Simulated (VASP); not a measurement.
# MgPd5 (P-62m) in VASP: single point with PBEsol

Aim: the single point of MgPd5 with PBEsol.

Program: VASP 6.6.1. These are calculated values, not measurements. Logs are shortened: lines on timing, memory, paths and dates and some standing lists are left out, and cuts for length are marked.

## (1) The cell of the first run

It takes space group P-62m (No. 189, hexagonal). The conventional cell has a = 4.827 Å, b = 4.827 Å, c = 4.511 Å, α = 90.00°, β = 90.00°, γ = 120.00°. Mg (site symmetry -62m) has 12 Pd at 2.78 to 2.79 Å within 3.7 Å. Pd (site symmetry m2m) has 10 Pd at 2.77 to 2.80 Å and 2 Mg at 2.78 Å within 3.6 Å. Within 3.6 Å of Pd (site symmetry -6) lie 9 Pd at 2.77 to 2.79 Å and 3 Mg at 2.79 Å.

## (2) Single point, PBEsol

The input, INCAR:

```
SYSTEM = MgPd5
  PREC = Accurate
  ENCUT = 520
  EDIFF = 1E-7
  ISMEAR = -1
  SIGMA = 0.05
  LREAL = .FALSE.
  LASPH = .TRUE.
  NELM = 100
  ALGO = Normal
  ISIF = 2
  LWAVE = .FALSE.
  LCHARG = .TRUE.
  GGA = PS
  LELF = .TRUE.
  LVHAR = .TRUE.
  NBANDS = 35
```

The input, KPOINTS:

```
regular mesh
0
G
  6 6 5
  0 0 0
```

The input, POSCAR:

```
MgPd5
1.0
    4.8267200000      0.0000000000      0.0000000000
   -2.4133600000      4.1800600000      0.0000000000
    0.0000000000      0.0000000000      4.5107000000
Mg Pd
1 5
Direct
    0.0000000000      0.0000000000      0.5000000000
    0.6647900000      0.6647900000      0.0000000000
    0.3333333333      0.6666666667      0.5000000000
    0.0000000000      0.3352100000      0.0000000000
    0.3352100000      0.0000000000      0.0000000000
    0.6666666667      0.3333333333      0.5000000000
```

Potentials or basis: VASP PAW PBE potentials, release 64 (Mg, Pd).

On the command line:

```bash
cat potpaw_PBE.64/Mg/POTCAR potpaw_PBE.64/Pd/POTCAR > POTCAR
mpirun -np 1 vasp_std > vasp.out
```

OUTCAR:

```text
SYSTEM = MgPd5
   PREC = Accurate
   ENCUT = 520
   EDIFF = 1E-7
   ISMEAR = -1
   LREAL = .FALSE.
   LASPH = .TRUE.
   NELM = 100
   ISIF = 2
   GGA = PS

 ion  position               nearest neighbor table
   1  0.000  0.000  0.500-   2 2.78   4 2.78   2 2.78   4 2.78   5 2.78   5 2.78   3 2.79   6 2.79
                             3 2.79   6 2.79   6 2.79   3 2.79
   2  0.665  0.665  0.000-   6 2.77   6 2.77   3 2.77   3 2.77   1 2.78   1 2.78   5 2.78   5 2.78
                             4 2.78   4 2.78   4 2.80   5 2.80
   3  0.333  0.667  0.500-   5 2.77   5 2.77   4 2.77   4 2.77   2 2.77   2 2.77   6 2.79   1 2.79
                             6 2.79   1 2.79   1 2.79   6 2.79
   4  0.000  0.335  0.000-   3 2.77   3 2.77   6 2.77   6 2.77   1 2.78   1 2.78   5 2.78   5 2.78
                             2 2.78   2 2.78   2 2.80   5 2.80
   5  0.335  0.000  0.000-   3 2.77   3 2.77   6 2.77   6 2.77   1 2.78   1 2.78   2 2.78   4 2.78
                             4 2.78   2 2.78   4 2.80   2 2.80
   6  0.667  0.333  0.500-   5 2.77   5 2.77   2 2.77   2 2.77   4 2.77   4 2.77   3 2.79   1 2.79
                             3 2.79   1 2.79   1 2.79   3 2.79

  LATTYP: Found a hexagonal cell.
 ALAT       =     4.8267200000
 C/A-ratio  =     0.9345269666

  Lattice vectors:

 A1 = (   4.8267200000,   0.0000000000,   0.0000000000)
 A2 = (  -2.4133600000,   4.1800600000,   0.0000000000)
 A3 = (   0.0000000000,   0.0000000000,   4.5107000000)

Analysis of symmetry for initial positions (statically):
=====================================================================
 Subroutine PRICEL returns:
 Original cell was already a primitive cell.

 Routine SETGRP: Setting up the symmetry group for a
 hexagonal supercell.

 Subroutine GETGRP returns: Found 12 space group operations
 (whereof 12 operations were pure point group operations)
 out of a pool of 24 trial point group operations.

The static configuration has the point symmetry D_3h.

Analysis of symmetry for dynamics (positions and initial velocities):
=====================================================================
 Subroutine PRICEL returns:
 Original cell was already a primitive cell.

 Routine SETGRP: Setting up the symmetry group for a
 hexagonal supercell.

 Subroutine GETGRP returns: Found 12 space group operations
 (whereof 12 operations were pure point group operations)
 out of a pool of 24 trial point group operations.

The dynamic configuration has the point symmetry D_3h.

 Subroutine INISYM returns: Found 12 space group operations
 (whereof 12 operations are pure point group operations),
 and found     1 'primitive' translations

----------------------------------------------------------------------------------------

                                     Primitive cell

  volume of cell :      91.0078

  direct lattice vectors                    reciprocal lattice vectors
     4.826720000  0.000000000  0.000000000     0.207180031  0.119615508  0.000000000
    -2.413360000  4.180060000  0.000000000     0.000000000  0.239231016  0.000000000
     0.000000000  0.000000000  4.510700000     0.000000000  0.000000000  0.221695081

  length of vectors
     4.826720000  4.826718149  4.510700000     0.239230924  0.239231016  0.221695081

  position of ions in fractional coordinates (direct lattice)
     0.000000000  0.000000000  0.500000000
     0.664790000  0.664790000  0.000000000
     0.333333333  0.666666667  0.500000000
     1.000000000  0.335210000  0.000000000
     0.335210000  0.000000000  0.000000000
     0.666666667  0.333333333  0.500000000

  ion indices of the primitive-cell ions
   primitive index   ion index
                 1           1
                 2           2
                 3           3
                 4           4
                 5           5
                 6           6

----------------------------------------------------------------------------------------

 KPOINTS: regular mesh

Automatic generation of k-mesh.
 Grid dimensions read from file:
 generate k-points for:    6    6    5

 Generating k-lattice:

  Cartesian coordinates                     Fractional coordinates (reciprocal lattice)
     0.034530005  0.019935918  0.000000000     0.166666667 -0.000000000  0.000000000
     0.000000000  0.039871836  0.000000000     0.000000000  0.166666667  0.000000000
     0.000000000  0.000000000  0.044339016     0.000000000  0.000000000  0.200000000

  Length of vectors
     0.039871821  0.039871836  0.044339016

  Shift w.r.t. Gamma in fractional coordinates (k-lattice)
     0.000000000  0.000000000  0.000000000

 Subroutine IBZKPT returns following result:
 ===========================================

 Found     21 irreducible k-points:

 Following reciprocal coordinates:
            Coordinates               Weight
  0.000000  0.000000  0.000000      1.000000
  0.166667 -0.000000  0.000000      6.000000
  0.333333  0.000000  0.000000      6.000000
  0.500000 -0.000000  0.000000      3.000000
  0.166667  0.166667  0.000000      6.000000
  0.333333  0.166667  0.000000     12.000000
[... 13 lines left out ...]
  0.333333  0.166667  0.400000     24.000000
  0.333333  0.333333  0.400000      4.000000
   k-points           NKPTS =     21   k-points in BZ     NKDIM =     21   number of bands    NBANDS=     35
   number of dos      NEDOS =    301   number of ions     NIONS =      6
   total plane-waves  NPLWV =  46656
   dimension x,y,z NGX =    36 NGY =   36 NGZ =   36
   dimension x,y,z NGXF=    72 NGYF=   72 NGZF=   72
   ions per type =               1   5
   NGX,Y,Z   is equivalent  to a cutoff of  12.40, 12.40, 13.27 a.u.
   NGXF,Y,Z  is equivalent  to a cutoff of  24.80, 24.80, 26.54 a.u.
 SYSTEM =  MgPd5
   PREC   = accura    normal or accurate (medium, high low for compatibility)
   ISTART =      0    job   : 0-new  1-cont  2-samecut
   ICHARG =      2    charge: 1-file 2-atom 10-const
   ISPIN  =      1    spin polarized calculation?
   LNONCOLLINEAR =      F non collinear calculations
   LSORBIT =      F    spin-orbit coupling
   LASPH  =      T    aspherical Exc in radial PAW
   ENCUT  =  520.0 eV  38.22 Ry    6.18 a.u.   8.97  8.97  8.39*2*pi/ulx,y,z
   NELM   =    100;   NELMIN=  2; NELMDL= -5     # of ELM steps
   EDIFF  = 0.1E-06   stopping-criterion for ELM
   LREAL  =      F    real-space projection
   EDIFFG = 0.1E-05   stopping-criterion for IOM
   NSW    =      0    number of steps for IOM
   IBRION =     -1    ionic relax: 0-MD 1-quasi-New 2-CG
   NFREE  =      0    steps in history (QN), initial steepest desc. (CG)
   ISIF   =      2    stress and relaxation
   ISYM   =      2    0-nonsym 1-usesym 2-fastsym
   POTIM  = 0.5000    time-step for ionic-motion
   TEBEG  =    0.0;   TEEND  =   0.0 temperature during run
   PSTRESS=    0.0 pullay stress
   NELECT =      52.0000    total number of electrons
   NUPDOWN=      -1.0000    fix difference up-down
   EMIN   =  10.00;   EMAX   =-10.00  energy-range for DOS
   EFERMI =   0.00;   METHOD = LEGACY
   ISMEAR =    -1;   SIGMA  =   0.05  broadening in eV -4-tet -1-fermi 0-gaus
   EFERMI_NEDOS =   21; number of points for ismear=-14 and -15
   IALGO  =     38    algorithm
   IMIX   =      4    mixing-type and parameters
     AMIX     =   0.40;   BMIX     =  1.00
     AMIX_MAG =   1.60;   BMIX_MAG =  1.00
  volume/ion in A,a.u.               =      15.17       102.36
  Fermi-wavevector in a.u.,A,eV,Ry     =   1.358469  2.567134 25.108712  1.845438
  Thomas-Fermi vector in A             =   2.485300
   LORBIT       =      0    0 simple, 1 ext, 2 COOP (PROOUT), +10 PAW based schemes
   GGA     = PS    functional components
   LHFCALC =     F    Hartree Fock is set to
   AEXX    =    0.0000 exact exchange contribution
   IVDW    =     0    specifies the selected vdW correction
   LEPSILON=     F    determine dielectric tensor
   LRPA    =     F    only Hartree local field effects (RPA)
 non-spin polarized calculation
  energy-cutoff  :      520.00
  volume of cell :       91.01
 maximum number of plane-waves:      2475
 NGX is ok and might be reduce to    36
   NGX = 17   NGY = 17   NGZ = 17

 number of electron      52.0000015 magnetization

 Free energy of the ion-electron system (eV)
  ---------------------------------------------------
  ext. energy  EPLUGINS =         0.00000000
  ---------------------------------------------------
  free energy    TOTEN  =       -33.40709942 eV

  energy without entropy =      -33.35352340  energy(sigma->0) =      -33.38031141

 E-fermi :   8.2743     XC(G=0): -12.6340

 val. band max:        8.2703738433   @ k =   0.1667   0.1667   0.0000
 cond. band min:       8.2840374995   @ k =   0.3333   0.0000   0.0000
 fundamental gap:      0.0136636562
 Fermi energy:         8.2742660580

 k-point     1 :       0.0000    0.0000    0.0000
  band No.  band energies     occupation
      1       1.1653      2.00000
      2       3.4290      2.00000
      3       4.1542      2.00000
      4       4.1542      2.00000
      5       4.5539      2.00000
      6       4.5690      2.00000
[... 27 lines left out ...]
     34      14.6379      0.00000
     35      18.8691      0.00000

 k-point     2 :       0.1667   -0.0000    0.0000
  band No.  band energies     occupation
      1       1.4440      2.00000
      2       3.5844      2.00000
      3       4.1157      2.00000
      4       4.2154      2.00000
      5       4.2444      2.00000
      6       4.4245      2.00000
[... 27 lines left out ...]
     34      16.2161      0.00000
     35      17.6422      0.00000

 k-point     3 :       0.3333    0.0000    0.0000
  band No.  band energies     occupation
      1       2.2213      2.00000
      2       3.7048      2.00000
      3       3.9718      2.00000
      4       4.0520      2.00000
      5       4.1222      2.00000
      6       4.4393      2.00000
[... 27 lines left out ...]
     34      16.8937      0.00000
     35      17.3173      0.00000
[... 609 lines left out ...]
 k-point    20 :       0.3333    0.1667    0.4000
  band No.  band energies     occupation
      1       3.4509      2.00000
      2       3.6563      2.00000
      3       3.7944      2.00000
      4       3.8379      2.00000
      5       4.0776      2.00000
      6       4.3073      2.00000
[... 27 lines left out ...]
     34      17.8789      0.00000
     35      19.2285      0.00000

 k-point    21 :       0.3333    0.3333    0.4000
  band No.  band energies     occupation
      1       3.4075      2.00000
      2       3.7383      2.00000
      3       3.7383      2.00000
      4       3.7547      2.00000
      5       4.0832      2.00000
      6       4.0832      2.00000
[... 27 lines left out ...]
     34      18.0599      0.00000
     35      18.9144      0.00000

------------------------ aborting loop because EDIFF is reached ----------------------------------------

  FORCE on cell =-STRESS in cart. coord.  units (eV):
  Direction    XX          YY          ZZ          XY          YZ          ZX
  --------------------------------------------------------------------------------------
  -------------------------------------------------------------------------------------
  Total       -2.5111212     -2.5111187     -1.8170021      0.0000000      0.0000000      0.0000000
  in kB      -44.2078810    -44.2078358    -31.9880269      0.0000000      0.0000000      0.0000000
  external PRESSURE =     -40.1345812 kB  Pullay stress =       0.0000000 kB

 VOLUME and BASIS-vectors are now :
 -----------------------------------------------------------------------------
  energy-cutoff  :      520.00
  volume of cell :       91.01
      direct lattice vectors                 reciprocal lattice vectors
     4.826720000  0.000000000  0.000000000     0.207180031  0.119615508  0.000000000
    -2.413360000  4.180060000  0.000000000     0.000000000  0.239231016  0.000000000
     0.000000000  0.000000000  4.510700000     0.000000000  0.000000000  0.221695081

 POSITION                                       TOTAL-FORCE (eV/Angst)
 -----------------------------------------------------------------------------------
      0.00000      0.00000      2.25535        -0.000000      0.000000      0.000000
      1.60438      2.77886      0.00000        -0.066383     -0.114979      0.000000
     -0.00000      2.78671      2.25535         0.000000      0.000000      0.000000
     -0.80898      1.40120      0.00000        -0.066383      0.114979      0.000000
      1.61796      0.00000      0.00000         0.132766      0.000000      0.000000
      2.41336      1.39335      2.25535         0.000000      0.000000      0.000000
 -----------------------------------------------------------------------------------
    total drift:                               -0.000003      0.000000     -0.000000

  FREE ENERGIE OF THE ION-ELECTRON SYSTEM (eV)
  ---------------------------------------------------
  free  energy   TOTEN  =       -33.4070994161 eV

  energy  without entropy=      -33.3535233992  energy(sigma->0) =      -33.38031141
```

Wall time 2.4 min (1 thread of AMD EPYC 7R13 (Zen 3), shared host); peak memory 0.2 GiB.

Results:

```
Free energy            : -33.4071 eV
Pressure               : -4.0 GPa
Largest force          : 0.133 eV/Å
Band gap on the k mesh : zero (band 26 reaches 8.33 eV, above the bottom of band 27 at 7.84 eV)
```

Forces on the atoms (eV/Å):
```
Mg   0.000  0.000  0.000
Pd  -0.066 -0.115  0.000
Pd   0.000  0.000  0.000
Pd  -0.066  0.115  0.000
Pd   0.133  0.000  0.000
Pd   0.000  0.000  0.000
```

Stress tensor (GPa, compression positive):
```
-4.42  0.00  0.00
 0.00 -4.42  0.00
 0.00  0.00 -3.20
```

Caveat: the PAW data sets were made with another functional, which shifts forces and pressure a little.
